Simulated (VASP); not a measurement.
# Li3Pt (I4/mmm) in VASP: a series of runs, part 2 of 2

VASP 6.6.1.

**3. Single point, PBEsol**

This run uses another cell than the first one, of 15.10 Å³/atom.

Input file INCAR:

```
SYSTEM = Li3Pt
PREC = Accurate
ENCUT = 520
EDIFF = 1E-6
ISMEAR = 1
SIGMA = 0.15
LREAL = .FALSE.
LASPH = .TRUE.
NELM = 100
ALGO = Normal
ISIF = 2
LWAVE = .FALSE.
LCHARG = .FALSE.
GGA = PS
NBANDS = 18
```

Input file KPOINTS:

```
regular mesh
0
G
  8 8 8
  0 0 0
```

Input file POSCAR:

```
Li3Pt
1.0
   -2.0122029314      2.0122029314      3.7291205696
    2.0122029314     -2.0122029314      3.7291205696
    2.0122029314      2.0122029314     -3.7291205696
Li Pt
3 1
Direct
    0.7500000000      0.2500000000      0.5000000000
    0.2500000000      0.7500000000      0.5000000000
    0.5000000000      0.5000000000      0.0000000000
    0.0000000000      0.0000000000      0.0000000000
```

Potentials or basis: VASP PAW PBE potentials, release 64 (Li_sv, Pt).

The run is started by

```
$ cat potpaw_PBE.64/Li_sv/POTCAR potpaw_PBE.64/Pt/POTCAR > POTCAR
$ mpirun -np 1 vasp_std > vasp.out
```

OUTCAR:

```text
SYSTEM = Li3Pt
   PREC = Accurate
   ENCUT = 520
   EDIFF = 1E-6
   ISMEAR = 1
   LREAL = .FALSE.
   LASPH = .TRUE.
   NELM = 100
   ISIF = 2
   GGA = PS

 ion  position               nearest neighbor table
   1  0.750  0.250  0.500-   4 2.74   4 2.74   4 2.74   4 2.74
   2  0.250  0.750  0.500-   4 2.74   4 2.74   4 2.74   4 2.74
   3  0.500  0.500  0.000-   4 2.85   4 2.85   4 2.85   4 2.85
   4  0.000  0.000  0.000-   1 2.74   2 2.74   1 2.74   2 2.74   1 2.74   2 2.74   1 2.74   2 2.74
                             3 2.85   3 2.85   3 2.85   3 2.85

  LATTYP: Found a body centered tetragonal cell.
[... 704 lines left out ...]
  --------------------------------------------------------------------------------------
  -------------------------------------------------------------------------------------
  Total       -1.5413799     -1.5413799     -1.9153658      0.0000000     -0.0000000      0.0000000
  in kB      -40.8893600    -40.8893600    -50.8103668      0.0000000     -0.0000000      0.0000000
  external PRESSURE =     -44.1963623 kB  Pullay stress =       0.0000000 kB

 VOLUME and BASIS-vectors are now :
 -----------------------------------------------------------------------------
  energy-cutoff  :      520.00
  volume of cell :       60.40
      direct lattice vectors                 reciprocal lattice vectors
    -2.012202931  2.012202931  3.729120570     0.000000000  0.248483884  0.134079870
     2.012202931 -2.012202931  3.729120570     0.248483884  0.000000000  0.134079870
     2.012202931  2.012202931 -3.729120570     0.248483884  0.248483884  0.000000000

 POSITION                                       TOTAL-FORCE (eV/Angst)
 -----------------------------------------------------------------------------------
      0.00000      2.01220      1.86456        -0.000000     -0.000000      0.000000
      2.01220      0.00000      1.86456         0.000000      0.000000     -0.000000
      0.00000      0.00000      3.72912        -0.000000      0.000000      0.000000
      0.00000      0.00000      0.00000        -0.000000      0.000000      0.000000
 -----------------------------------------------------------------------------------
    total drift:                                0.000000      0.000000      0.000000

  FREE ENERGIE OF THE ION-ELECTRON SYSTEM (eV)
  ---------------------------------------------------
  free  energy   TOTEN  =       -14.1757958486 eV

  energy  without entropy=      -14.1733390664  energy(sigma->0) =      -14.17497692
```

OSZICAR:

```text
N       E                     dE             d eps       ncg     rms          rms(c)
DAV:   1     0.954212619120E+02    0.95421E+02   -0.81556E+03  2124   0.105E+03
DAV:   2    -0.263629316265E+01   -0.98058E+02   -0.91199E+02  2416   0.249E+02
DAV:   3    -0.143395181876E+02   -0.11703E+02   -0.11508E+02  3964   0.514E+01
DAV:   4    -0.145879642744E+02   -0.24845E+00   -0.24786E+00  2686   0.114E+01
DAV:   5    -0.145952179757E+02   -0.72537E-02   -0.72511E-02  3238   0.154E+00    0.510E+00
DAV:   6    -0.143124659028E+02    0.28275E+00   -0.20924E+00  2318   0.900E+00    0.159E+00
DAV:   7    -0.141907096576E+02    0.12176E+00   -0.25004E-01  2326   0.346E+00    0.960E-01
DAV:   8    -0.141769828780E+02    0.13727E-01   -0.26434E-02  2878   0.888E-01    0.261E-01
DAV:   9    -0.141757399531E+02    0.12429E-02   -0.10903E-02  2792   0.652E-01    0.104E-01
DAV:  10    -0.141757868963E+02   -0.46943E-04   -0.19230E-04  2830   0.955E-02    0.355E-02
DAV:  11    -0.141757959004E+02   -0.90041E-05   -0.42965E-05  3056   0.431E-02    0.437E-03
DAV:  12    -0.141757958486E+02    0.51866E-07   -0.13032E-06  2394   0.899E-03
   1 F= -.14175796E+02 E0= -.14174977E+02  d E =-.245678E-02
```

stdout:

```text
POSCAR found type information on POSCAR LiPt
 POSCAR found :  2 types and       4 ions
 scaLAPACK will be used
 -----------------------------------------------------------------------------
|                                                                             |
|                                                                             |
|     You enforced a specific xc type in the INCAR file but a different       |
|     I HOPE YOU KNOW WHAT YOU ARE DOING!                                     |
|                                                                             |
 -----------------------------------------------------------------------------

 LDA part: xc-table for (Slater+PW92), standard interpolation
 POSCAR, INCAR and KPOINTS ok, starting setup
 FFT: planning ... GRIDC
 FFT: planning ... GRID_SOFT
 FFT: planning ... GRID
 WAVECAR not read
 entering main loop
```

Run time: 35 s. Hardware: 1 thread of Intel Xeon Platinum 8488C (Sapphire Rapids), shared host; peak memory 0.23 GiB.

Results:

| Item | Value |
| --- | --- |
| Free energy | -14.1758 eV |
| Band gap on the k mesh | zero (an odd number of electrons rules out a gap without spin polarisation) |

Caveat: the cutoff is under 1.25 times the usual one of these potentials, so pressure, stress and relaxed cells hold a basis-set (Pulay) error; the PAW data sets were made with another functional, which shifts forces and pressure a little; spin-orbit coupling is left out, which moves the levels of the heavy elements.

**4. Single point, PBEsol**

This run uses another cell than the first one, of 15.45 Å³/atom.

Input file INCAR:

```
SYSTEM = Li3Pt
PREC     = Accurate       ! precision mode
ENCUT    = 520            ! plane-wave cutoff, eV
EDIFF    = 1E-6           ! SCF threshold, eV
ISMEAR   = 1              ! smearing method
SIGMA    = 0.15           ! smearing width, eV
LREAL    = .FALSE.        ! projectors in reciprocal space
LASPH    = .TRUE.         ! aspherical terms in the spheres
NELM     = 60             ! most SCF steps
ALGO     = Normal         ! electronic algorithm
ISIF     = 2              ! what is computed and relaxed
LWAVE    = .FALSE.        ! write WAVECAR
LCHARG   = .FALSE.        ! write CHGCAR
GGA      = PS             ! functional
NBANDS   = 18             ! bands
```

KPOINTS is that of step 3.

Input file POSCAR:

```
Li3Pt
1.0
   -2.0276820238      2.0276820238      3.7578072397
    2.0276820238     -2.0276820238      3.7578072397
    2.0276820238      2.0276820238     -3.7578072397
Li Pt
3 1
Direct
    0.7500000000      0.2500000000      0.5000000000
    0.2500000000      0.7500000000      0.5000000000
    0.5000000000      0.5000000000      0.0000000000
    0.0000000000      0.0000000000      0.0000000000
```

The run is started by

```
$ cat potpaw_PBE.64/Li_sv/POTCAR potpaw_PBE.64/Pt/POTCAR > POTCAR
$ mpirun -np 1 vasp_std > vasp.out
```

Wall time 39 s (1 thread of Intel Xeon Platinum 8488C (Sapphire Rapids), shared host); peak memory 0.23 GiB.

It converged, with:

```yaml
Free_energy: -14.1359 eV
Band_gap_on_the_k_mesh: zero (an odd number of electrons rules out a gap without spin polarisation)
```

Levels at points of the mesh, in eV from the Fermi level:
| k point | band 7 | band 8 | band 9 | band 10 | band 11 | band 12 |
| --- | --- | --- | --- | --- | --- | --- |
| (0.00, 0.00, 0.00) | -2.22 | -2.11 | -1.64 | 3.16 | 4.82 | 4.82 |
| (0.50, 0.00, 0.00) | -1.82 | -1.79 | -1.41 | -1.23 | 2.51 | 4.07 |
| (0.50, 0.50, 0.00) | -1.90 | -1.30 | -0.90 | -0.20 | 0.31 | 0.42 |
| (0.50, 0.50, 0.50) | -1.71 | -1.71 | -1.60 | -1.58 | 1.89 | 1.89 |

Caveat: the cutoff is under 1.25 times the usual one of these potentials, so pressure, stress and relaxed cells hold a basis-set (Pulay) error; the PAW data sets were made with another functional, which shifts forces and pressure a little; spin-orbit coupling is left out, which moves the levels of the heavy elements.

**5. Summary**

```tsv
cell	gap on the mesh (eV)
a = 4.654 Å, angles 129.2, 129.2, 74.7°, 4 atoms	none
a = 4.691 Å, angles 129.2, 129.2, 74.7°, 4 atoms	none
a = 4.727 Å, angles 129.2, 129.2, 74.7°, 4 atoms	none
```

Alike in all rows: task single point; level PBEsol; potentials or basis VASP PAW PBE potentials, release 64 (Li_sv, Pt); no spin polarisation; k mesh 8 × 8 × 8; cutoff (eV) 520; smearing methfessel-paxton 0.15 eV.

Caveats: the cutoff is under 1.25 times the usual one of these potentials, so pressure, stress and relaxed cells hold a basis-set (Pulay) error; the PAW data sets were made with another functional, which shifts forces and pressure a little; spin-orbit coupling is left out, which moves the levels of the heavy elements.

Absolute energies hang on the potentials; compare differences alone.
